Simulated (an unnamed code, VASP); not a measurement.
## Si2SbAs in VASP and in the unnamed code

File INCAR:

```
PREC = Accurate
ENCUT = 600
EDIFF = 1E-6
ISMEAR = 0
SIGMA = 0.1
LREAL = F
LASPH = T
NELM = 120
ALGO = Normal
ISIF = 2
LWAVE = F
LCHARG = F
GGA = PS
NBANDS = 27
GGA_COMPAT = F
```

File KPOINTS:

```
regular mesh
0
Gamma
  6 6 4
```

File POSCAR:

```
Si2SbAs
1.0
    3.4712222347      0.0000000000      0.0000000000
   -1.7356111173      3.0061666374      0.0000000000
    0.0000000000      0.0000000000      5.1754750906
Si Sb As
2 1 1
Direct
    0.6666666667      0.3333333333      0.7284271186
    0.6666666667      0.3333333333      0.2715728814
    0.0000000000      0.0000000000      0.0000000000
    0.3333333333      0.6666666667      0.5000000000
```

Input for the unnamed code:

```yaml
crystal:
  lattice:
    - [3.4712222347, 0.0, 0.0]
    - [-1.7356111173, 3.0061666374, 0.0]
    - [0.0, 0.0, 5.1754750906]
  atoms:
    - { symbol: Si, position: [0.6666666667, 0.3333333333, 0.7284271186] }
    - { symbol: Si, position: [0.6666666667, 0.3333333333, 0.2715728814] }
    - { symbol: Sb, position: [0.0, 0.0, 0.0] }
    - { symbol: As, position: [0.3333333333, 0.6666666667, 0.5] }
basis:
  ecutwfc: 420
kpoints:
  mp_grid: { grid: [6, 6, 4] }
hamiltonian:
  xc: pbesol
scf:
  occupations: { method: gaussian, width: 0.1 }
output:
  forces: true
  stress: true
  eigenvalues: true
```

Alike in both runs: task single point; functional PBEsol; k mesh 6 × 6 × 4; occupations gaussian, width 0.1 eV; no spin polarisation.

|  | VASP | unnamed code |
| --- | --- | --- |
| version | VASP 6.6.1 | unnamed code |
| potentials or method | VASP PAW PBE potentials, release 64 (Si, Sb_d_GW, As_d), cutoff 600 eV | scalar-relativistic, plane waves, PAW |
| valence electrons in the cell | 38 | 38 |

The unnamed code gave:

| Item | Value |
| --- | --- |
| gap on the k mesh at the Fermi level (eV) | none |
| rms of the force components (eV/Å) | 0.007 |

What did VASP give for the same quantities?

gap on the k mesh at the Fermi level (eV): none; rms of the force components (eV/Å): 0.015.

VASP's potentials were made for PBE, not for PBEsol. Atom by atom the forces differ by 0.008 eV/Å (rms over components). A gap of «none» marks a metal or a gap that the smearing closes.

Spin-orbit coupling is off throughout.

Run times:

|  | VASP | unnamed code |
| --- | --- | --- |
| wall time | not given | 3 s |
| run on | 1 core | 1 thread |
| processor | Intel Xeon Platinum 8375C (Ice Lake) | Arm Neoverse V2 |
| launch command | `mpirun -np 1 vasp_std > vasp.out` | `dft run input.yaml --threads 1 --pin off --max-ram 2560MiB --backend cpu --events-out ev --progress --plain --runs-dir out` |

Each time is that of a single run on a shared host, so it is rough. A run may also have computed things that aren't shown. The unnamed code was a development build.
